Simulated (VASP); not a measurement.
# Si (P-1) in VASP: notebook

Runs on Si. Level: r2SCAN. Tasks: single point.

Program: VASP 6.6.1. These are calculated values, not measurements. Logs are shortened: lines on timing, memory, paths and dates and some standing lists are left out, and cuts for length are marked.

## 1. The cell of the first run

The typed cell holds 2 atoms: a = 2.495 Å, b = 2.544 Å, c = 5.223 Å, α = 80.85°, β = 86.84°, γ = 114.90°.

## 2. Single point, r2SCAN

File POSCAR:

```
Si
1.0
    2.4923990900      0.0951806069      0.0672612229
   -1.1637707215      2.2527576640      0.2068308029
    0.1276043500      0.5267632711      5.1951263218
Si
2
Direct
    0.0028401610      0.0028413536      0.0012336566
   -0.0028401610     -0.0028413536      0.4987663434
```

File INCAR.step1:

```
ALGO = Normal
EDIFF = 1E-4
ENCUT = 520
GGA = PE
ISMEAR = 0
LASPH = True
LCHARG = False
LREAL = False
LWAVE = True
NBANDS = 11
NELM = 60
PREC = Accurate
SIGMA = 0.15
```

File INCAR.step2:

```
ALGO = Normal
EDIFF = 1E-6
ENCUT = 520
ISIF = 2
ISMEAR = 0
ISTART = 1
LASPH = True
LCHARG = True
LELF = True
LMIXTAU = True
LREAL = False
LVHAR = True
LWAVE = False
METAGGA = R2SCAN
NBANDS = 11
NELM = 60
PREC = Accurate
SIGMA = 0.15
```

File KPOINTS:

```
k-points
0
Gamma
  12 12 8
```

Potentials or basis: VASP PAW PBE potentials, release 64 (Si).

Started as:

```console
$ cat potpaw_PBE.64/Si/POTCAR > POTCAR
$ cp INCAR.step1 INCAR
$ mpirun -np 1 vasp_std > vasp.out
$ cp INCAR.step2 INCAR
$ mpirun -np 1 vasp_std > vasp.out
```

OUTCAR:

```text
EDIFF = 1E-6
   ENCUT = 520
   ISIF = 2
   ISMEAR = 0
   ISTART = 1
   LASPH = True
   LREAL = False
   METAGGA = R2SCAN
   NELM = 60
   PREC = Accurate

 ion  position               nearest neighbor table
   1  0.003  0.003  0.001-   2 2.60   2 2.63
   2  0.997  0.997  0.499-   1 2.60   1 2.63

  LATTYP: Found a triclinic cell.
 ALAT       =     2.7116773230
 B/A-ratio  =     0.9201399258
 C/A-ratio  =     1.9262331269
 COS(alpha) =     0.0550616516
 COS(beta)  =     0.1998232108
 COS(gamma) =     0.5251852303

  Lattice vectors:

 A1 = (  -1.3286283685,  -2.3479382709,  -0.2740920258)
 A2 = (  -2.4923990900,  -0.0951806069,  -0.0672612229)
 A3 = (  -0.1276043500,  -0.5267632711,  -5.1951263218)

Analysis of symmetry for initial positions (statically):
=====================================================================
 Subroutine PRICEL returns:
 Original cell was already a primitive cell.

 Routine SETGRP: Setting up the symmetry group for a
 triclinic supercell.

 Subroutine GETGRP returns: Found  2 space group operations
 (whereof  1 operations were pure point group operations)
 out of a pool of  2 trial point group operations.

The static configuration has the point symmetry C_1 .
 The point group associated with its full space group is S_2 .

Analysis of symmetry for dynamics (positions and initial velocities):
=====================================================================
 Subroutine PRICEL returns:
 Original cell was already a primitive cell.

 Routine SETGRP: Setting up the symmetry group for a
 triclinic supercell.

 Subroutine GETGRP returns: Found  2 space group operations
 (whereof  1 operations were pure point group operations)
 out of a pool of  2 trial point group operations.

The dynamic configuration has the point symmetry C_1 .
 The point group associated with its full space group is S_2 .

 Subroutine INISYM returns: Found  2 space group operations
 (whereof  1 operations are pure point group operations),
 and found     1 'primitive' translations

----------------------------------------------------------------------------------------

                                     Primitive cell

  volume of cell :      29.4153

  direct lattice vectors                    reciprocal lattice vectors
     2.492399090  0.095180607  0.067261223     0.394162608  0.206434381 -0.030613098
    -1.163770721  2.252757664  0.206830803    -0.015605641  0.439898524 -0.044220491
     0.127604350  0.526763271  5.195126322    -0.004481918 -0.020186149  0.194644975

  length of vectors
     2.495122571  2.544024050  5.223322689     0.446000535  0.442390890  0.195740222

  position of ions in fractional coordinates (direct lattice)
     0.002840161  0.002841354  0.001233657
     0.997159839  0.997158646  0.498766343

  ion indices of the primitive-cell ions
   primitive index   ion index
                 1           1
                 2           2

----------------------------------------------------------------------------------------

 KPOINTS: k-points

Automatic generation of k-mesh.
 Grid dimensions read from file:
 generate k-points for:   12   12    8

 Generating k-lattice:

  Cartesian coordinates                     Fractional coordinates (reciprocal lattice)
     0.032846884  0.017202865 -0.002551092     0.083333333 -0.000000000  0.000000000
    -0.001300470  0.036658210 -0.003685041     0.000000000  0.083333333 -0.000000000
    -0.000560240 -0.002523269  0.024330622     0.000000000  0.000000000  0.125000000

  Length of vectors
     0.037166711  0.036865908  0.024467528

  Shift w.r.t. Gamma in fractional coordinates (k-lattice)
     0.000000000  0.000000000  0.000000000

 Subroutine IBZKPT returns following result:
 ===========================================

 Found    580 irreducible k-points:

 Following reciprocal coordinates:
            Coordinates               Weight
  0.000000  0.000000  0.000000      1.000000
  0.083333  0.000000 -0.000000      2.000000
  0.166667  0.000000 -0.000000      2.000000
  0.250000 -0.000000 -0.000000      2.000000
  0.333333 -0.000000 -0.000000      2.000000
  0.416667 -0.000000  0.000000      2.000000
[... 16 lines left out ...]
  0.250000  0.166667 -0.000000      2.000000
  0.333333  0.166667 -0.000000      2.000000
 [... further k-points ...]
   k-points           NKPTS =    580   k-points in BZ     NKDIM =    580   number of bands    NBANDS=     11
   number of dos      NEDOS =    301   number of ions     NIONS =      2
   total plane-waves  NPLWV =  16000
   dimension x,y,z NGX =    20 NGY =   20 NGZ =   40
   dimension x,y,z NGXF=    40 NGYF=   40 NGZF=   80
   ions per type =               2
   NGX,Y,Z   is equivalent  to a cutoff of  13.33, 13.07, 12.73 a.u.
   NGXF,Y,Z  is equivalent  to a cutoff of  26.65, 26.14, 25.46 a.u.
 SYSTEM =  unknown system
   PREC   = accura    normal or accurate (medium, high low for compatibility)
   ISTART =      1    job   : 0-new  1-cont  2-samecut
   ICHARG =      0    charge: 1-file 2-atom 10-const
   ISPIN  =      1    spin polarized calculation?
   LNONCOLLINEAR =      F non collinear calculations
   LSORBIT =      F    spin-orbit coupling
   LASPH  =      T    aspherical Exc in radial PAW
   ENCUT  =  520.0 eV  38.22 Ry    6.18 a.u.   4.64  4.73  9.71*2*pi/ulx,y,z
   NELM   =     60;   NELMIN=  2; NELMDL=  0     # of ELM steps
   EDIFF  = 0.1E-05   stopping-criterion for ELM
   LREAL  =      F    real-space projection
   EDIFFG = 0.1E-04   stopping-criterion for IOM
   NSW    =      0    number of steps for IOM
   IBRION =     -1    ionic relax: 0-MD 1-quasi-New 2-CG
   NFREE  =      0    steps in history (QN), initial steepest desc. (CG)
   ISIF   =      2    stress and relaxation
   ISYM   =      2    0-nonsym 1-usesym 2-fastsym
   POTIM  = 0.5000    time-step for ionic-motion
   TEBEG  =    0.0;   TEEND  =   0.0 temperature during run
   PSTRESS=    0.0 pullay stress
   NELECT =       8.0000    total number of electrons
   NUPDOWN=      -1.0000    fix difference up-down
   EMIN   =  10.00;   EMAX   =-10.00  energy-range for DOS
   EFERMI =   0.00;   METHOD = LEGACY
   ISMEAR =     0;   SIGMA  =   0.15  broadening in eV -4-tet -1-fermi 0-gaus
   EFERMI_NEDOS =   21; number of points for ismear=-14 and -15
   IALGO  =     38    algorithm
   IMIX   =      4    mixing-type and parameters
     AMIX     =   0.40;   BMIX     =  1.00
     AMIX_MAG =   1.60;   BMIX_MAG =  1.00
  volume/ion in A,a.u.               =      14.71        99.25
  Fermi-wavevector in a.u.,A,eV,Ry     =   1.060670  2.004376 15.306847  1.125022
  Thomas-Fermi vector in A             =   2.196060
   LORBIT       =      0    0 simple, 1 ext, 2 COOP (PROOUT), +10 PAW based schemes
   METAGGA = R2SCAN    functional components
   LHFCALC =     F    Hartree Fock is set to
   AEXX    =    0.0000 exact exchange contribution
   IVDW    =     0    specifies the selected vdW correction
   LEPSILON=     F    determine dielectric tensor
   LRPA    =     F    only Hartree local field effects (RPA)
 non-spin polarized calculation
 Gauss-broadening in eV      SIGMA  =   0.15
  energy-cutoff  :      520.00
  volume of cell :       29.42
 maximum number of plane-waves:       809
   NGX =  9   NGY =  9   NGZ = 19

 number of electron       8.0000000 magnetization

 Free energy of the ion-electron system (eV)
  ---------------------------------------------------
  ext. energy  EPLUGINS =         0.00000000
  ---------------------------------------------------
  free energy    TOTEN  =       -16.31727678 eV

  energy without entropy =      -16.30671666  energy(sigma->0) =      -16.31199672

 E-fermi :   9.6655     XC(G=0): -11.7048

 val. band max:        9.6642495433   @ k =   0.0833  -0.4167   0.2500
 cond. band min:       9.6684706759   @ k =  -0.0000   0.1667   0.5000
 fundamental gap:      0.0042211327
 Fermi energy:         9.6655307586

 k-point     1 :       0.0000    0.0000    0.0000
  band No.  band energies     occupation
      1      -5.2770      2.00000
      2      -0.7722      2.00000
      3       2.0389      2.00000
      4      16.3244      0.00000
      5      17.2967      0.00000
      6      21.5145      0.00000
      7      22.0687      0.00000
      8      22.3471      0.00000
      9      22.6455      0.00000
     10      22.9268      0.00000
     11      24.9214      0.00000

 k-point     2 :       0.0833    0.0000   -0.0000
  band No.  band energies     occupation
      1      -5.0650      2.00000
      2      -0.5933      2.00000
      3       2.2686      2.00000
      4      16.3264      0.00000
      5      16.9888      0.00000
      6      19.5724      0.00000
      7      20.6600      0.00000
      8      21.0118      0.00000
      9      21.5011      0.00000
     10      24.6611      0.00000
     11      25.2575      0.00000

 k-point     3 :       0.1667    0.0000   -0.0000
  band No.  band energies     occupation
      1      -4.4302      2.00000
      2      -0.0558      2.00000
      3       2.9520      2.00000
      4      14.4487      0.00000
      5      16.6241      0.00000
      6      17.2938      0.00000
      7      18.5088      0.00000
      8      20.1474      0.00000
      9      20.3752      0.00000
     10      23.8771      0.00000
     11      24.3581      0.00000

 k-point     4 :       0.2500   -0.0000   -0.0000
  band No.  band energies     occupation
      1      -3.3770      2.00000
      2       0.8419      2.00000
      3       4.0704      2.00000
      4      11.0862      0.00000
      5      14.0007      0.00000
      6      17.0094      0.00000
      7      18.0456      0.00000
      8      19.1107      0.00000
      9      19.7024      0.00000
     10      20.8155      0.00000
     11      23.7395      0.00000
[... 239 lines left out ...]
 k-point    22 :       0.1667    0.1667    0.0000
  band No.  band energies     occupation
      1      -2.8765      2.00000
      2       0.9752      2.00000
      3       4.8900      2.00000
      4      11.9128      0.00000
      5      12.1698      0.00000
      6      13.6537      0.00000
      7      15.7208      0.00000
      8      16.8260      0.00000
      9      20.8196      0.00000
     10      22.5732      0.00000
     11      22.6432      0.00000

 k-point    23 :       0.2500    0.1667   -0.0000
  band No.  band energies     occupation
      1      -1.4727      2.00000
      2       2.1276      2.00000
      3       6.3791      2.00000
      4       8.8785      2.00000
      5      11.2541      0.00000
      6      12.0441      0.00000
      7      13.7943      0.00000
      8      17.5533      0.00000
      9      17.6591      0.00000
     10      21.3775      0.00000
     11      23.7940      0.00000

 k-point    24 :       0.3333    0.1667   -0.0000
  band No.  band energies     occupation
      1       0.3307      2.00000
      2       3.6380      2.00000
      3       5.8797      2.00000
      4       8.1047      2.00000
      5       9.5605      1.67790
      6      10.9506      0.00000
      7      13.2235      0.00000
      8      14.9918      0.00000
      9      18.6236      0.00000
     10      20.7795      0.00000
     11      23.9997      0.00000

 [... further k-points ...]
[... 5 lines left out ...]
  --------------------------------------------------------------------------------------
  -------------------------------------------------------------------------------------
  Total        1.4134546      0.7205206     -1.4358200     -0.1755414     -1.6431963     -0.3385820
  in kB       76.9873257     39.2449482    -78.2055113     -9.5612978    -89.5007774    -18.4417139
  external PRESSURE =      12.6755875 kB  Pullay stress =       0.0000000 kB

 VOLUME and BASIS-vectors are now :
 -----------------------------------------------------------------------------
  energy-cutoff  :      520.00
  volume of cell :       29.42
      direct lattice vectors                 reciprocal lattice vectors
     2.492399090  0.095180607  0.067261223     0.394162608  0.206434381 -0.030613098
    -1.163770721  2.252757664  0.206830803    -0.015605641  0.439898524 -0.044220491
     0.127604350  0.526763271  5.195126322    -0.004481918 -0.020186149  0.194644975

 POSITION                                       TOTAL-FORCE (eV/Angst)
 -----------------------------------------------------------------------------------
      0.00393      0.00732      0.00719        -0.005454     -0.004182     -0.031647
      1.38850      2.60400      2.86447         0.005454      0.004182      0.031647
 -----------------------------------------------------------------------------------
    total drift:                               -0.000000     -0.000000      0.000000

  FREE ENERGIE OF THE ION-ELECTRON SYSTEM (eV)
  ---------------------------------------------------
  free  energy   TOTEN  =       -16.3172767774 eV

  energy  without entropy=      -16.3067166647  energy(sigma->0) =      -16.31199672
```

It took 4.1 min on 1 thread of Intel Xeon 6975P-C (Granite Rapids), shared host; peak memory 0.26 GiB.

Results:

```
Free energy            : -16.3173 eV
Pressure               : 1.3 GPa
Largest force          : 0.032 eV/Å
Band gap on the k mesh : zero (band 4 reaches 16.46 eV, above the bottom of band 5 at 6.87 eV)
```

Forces in eV/Å, atoms in the order of the input:
```
Si  -0.005 -0.004 -0.032
Si   0.005  0.004  0.032
```

Stress tensor (GPa, compression positive):
```
 7.70 -0.96 -1.84
-0.96  3.92 -8.95
-1.84 -8.95 -7.82
```

Levels at points of the mesh, in eV from the Fermi level:
```csv
k point,band 1,band 2,band 3,band 4,band 5,band 6,band 7,band 8
"(0.00, 0.00, 0.00)",-14.94,-10.44,-7.63,6.66,7.63,11.85,12.40,12.68
"(0.50, 0.00, 0.00)",-7.69,-7.20,-4.60,-3.15,-0.99,2.38,7.44,8.11
"(0.00, 0.50, 0.00)",-7.87,-7.25,-5.24,-4.12,-0.39,2.85,7.77,7.91
"(0.50, 0.50, 0.00)",-6.73,-6.41,-3.51,-1.13,-0.70,2.38,4.69,6.07
"(0.00, 0.00, 0.50)",-13.58,-13.50,-1.93,-1.84,11.58,11.64,12.61,12.62
"(0.50, 0.00, 0.50)",-6.98,-6.95,-5.30,-5.29,2.71,2.82,7.39,7.42
"(0.00, 0.50, 0.50)",-7.49,-7.45,-5.05,-5.04,1.51,1.62,8.48,8.50
"(0.50, 0.50, 0.50)",-5.73,-5.70,-4.81,-4.76,4.21,4.24,5.27,5.31
```

Caveat: the PAW data sets were made with another functional, which shifts forces and pressure a little.

## 3. Single point, r2SCAN

File POSCAR:

```
Si
1.0
    2.4923990900      0.0951806069      0.0672612229
   -1.1637707215      2.2527576640      0.2068308029
    0.1276043500      0.5267632711      5.1951263218
Si
2
Direct
    0.0001970034      0.0002622446      0.0000154433
   -0.0001970034     -0.0002622446      0.4999845567
```

File INCAR.step1:

```
PREC = Accurate
ENCUT = 520
ISMEAR = 0
SIGMA = 0.15
LREAL = F
LASPH = T
NELM = 80
NBANDS = 11
GGA = PE
ALGO = Normal
EDIFF = 1E-4
LWAVE = T
LCHARG = F
```

File INCAR.step2:

```
PREC = Accurate
ENCUT = 520
EDIFF = 1E-6
ISMEAR = 0
SIGMA = 0.15
LREAL = F
LASPH = T
NELM = 80
ALGO = Normal
ISIF = 2
LWAVE = F
LCHARG = F
METAGGA = R2SCAN
LMIXTAU = T
NBANDS = 11
ISTART = 1
```

File KPOINTS:

```
regular mesh
0
Gamma
  12 12 8
```

Potentials or basis: VASP PAW PBE potentials, release 64 (Si).

Started as:

```console
$ cat potpaw_PBE.64/Si/POTCAR > POTCAR
$ cp INCAR.step1 INCAR
$ mpirun -np 1 vasp_std > vasp.out
$ cp INCAR.step2 INCAR
$ mpirun -np 1 vasp_std > vasp.out
```

OUTCAR:

```text
PREC = Accurate
   ENCUT = 520
   EDIFF = 1E-6
   ISMEAR = 0
   LREAL = F
   LASPH = T
   NELM = 80
   ISIF = 2
   METAGGA = R2SCAN
   ISTART = 1

 ion  position               nearest neighbor table
   1  0.000  0.000  0.000-   2 2.61   2 2.61
   2  1.000  1.000  0.500-   1 2.61   1 2.61

  LATTYP: Found a triclinic cell.
 ALAT       =     2.7116773230
 B/A-ratio  =     0.9201399258
 C/A-ratio  =     1.9262331269
 COS(alpha) =     0.0550616516
[... 527 lines left out ...]

 [... further k-points ...]

------------------------ aborting loop because EDIFF is reached ----------------------------------------

  FORCE on cell =-STRESS in cart. coord.  units (eV):
  Direction    XX          YY          ZZ          XY          YZ          ZX
  --------------------------------------------------------------------------------------
  -------------------------------------------------------------------------------------
  Total        1.4135416      0.7187045     -1.4421029     -0.1752869     -1.6444000     -0.3380852
  in kB       76.9920599     39.1460315    -78.5477233     -9.5474373    -89.5663377    -18.4146517
  external PRESSURE =      12.5301227 kB  Pullay stress =       0.0000000 kB

 VOLUME and BASIS-vectors are now :
 -----------------------------------------------------------------------------
  energy-cutoff  :      520.00
  volume of cell :       29.42
      direct lattice vectors                 reciprocal lattice vectors
     2.492399090  0.095180607  0.067261223     0.394162608  0.206434381 -0.030613098
    -1.163770721  2.252757664  0.206830803    -0.015605641  0.439898524 -0.044220491
     0.127604350  0.526763271  5.195126322    -0.004481918 -0.020186149  0.194644975

 POSITION                                       TOTAL-FORCE (eV/Angst)
 -----------------------------------------------------------------------------------
      0.00019      0.00062      0.00015        -0.000240     -0.000596     -0.000409
      1.39224      2.61070      2.87151         0.000240      0.000596      0.000409
 -----------------------------------------------------------------------------------
    total drift:                               -0.000000      0.000000     -0.000000

  FREE ENERGIE OF THE ION-ELECTRON SYSTEM (eV)
  ---------------------------------------------------
  free  energy   TOTEN  =       -16.3175552580 eV

  energy  without entropy=      -16.3069629025  energy(sigma->0) =      -16.31225908
```

OUTCAR.step1:

```text
PREC = Accurate
   ENCUT = 520
   ISMEAR = 0
   LREAL = F
   LASPH = T
[... 563 lines left out ...]
 -----------------------------------------------------------------------------------
      0.00019      0.00062      0.00015        -0.000168     -0.000467     -0.000454
      1.39224      2.61070      2.87151         0.000168      0.000467      0.000454
 -----------------------------------------------------------------------------------
    total drift:                                0.000000      0.000000     -0.000000

  FREE ENERGIE OF THE ION-ELECTRON SYSTEM (eV)
  ---------------------------------------------------
  free  energy   TOTEN  =        -9.9508836691 eV

  energy  without entropy=       -9.9396922565  energy(sigma->0) =       -9.94528796
```

OSZICAR.step1:

```text
N       E                     dE             d eps       ncg     rms          rms(c)
DAV:   1     0.434178803329E+01    0.43418E+01   -0.33867E+03 12832   0.583E+02
DAV:   2    -0.955769037205E+01   -0.13899E+02   -0.13267E+02 16776   0.829E+01
DAV:   3    -0.998076532189E+01   -0.42307E+00   -0.41743E+00 16444   0.111E+01
DAV:   4    -0.998264262846E+01   -0.18773E-02   -0.18769E-02 15394   0.927E-01
DAV:   5    -0.998265081536E+01   -0.81869E-05   -0.81875E-05 15976   0.561E-02    0.417E+00
DAV:   6    -0.996248249863E+01    0.20168E-01   -0.59939E-03 14820   0.381E-01    0.237E+00
DAV:   7    -0.995089507060E+01    0.11587E-01   -0.12180E-02 14421   0.554E-01    0.182E-01
DAV:   8    -0.995088366908E+01    0.11402E-04   -0.45391E-04 15700   0.132E-01
   1 F= -.99508837E+01 E0= -.99452880E+01  d E =-.111914E-01
```

Run time: 3.8 min. Hardware: 1 thread of Intel Xeon 6975P-C (Granite Rapids), shared host; peak memory 0.26 GiB.

What came out:

```
Free energy            : -16.3176 eV
Pressure               : 1.3 GPa
Band gap on the k mesh : zero (band 4 reaches 16.46 eV, above the bottom of band 5 at 6.86 eV)
```

Stress tensor (GPa, compression positive):
```
 7.70 -0.95 -1.84
-0.95  3.91 -8.96
-1.84 -8.96 -7.85
```

Caveat: the cell differs from its parent crystal (cell sheared at random, sigma 0.06, atoms nudged by 0.01 Å, then relaxed in part); the PAW data sets were made with another functional, which shifts forces and pressure a little.
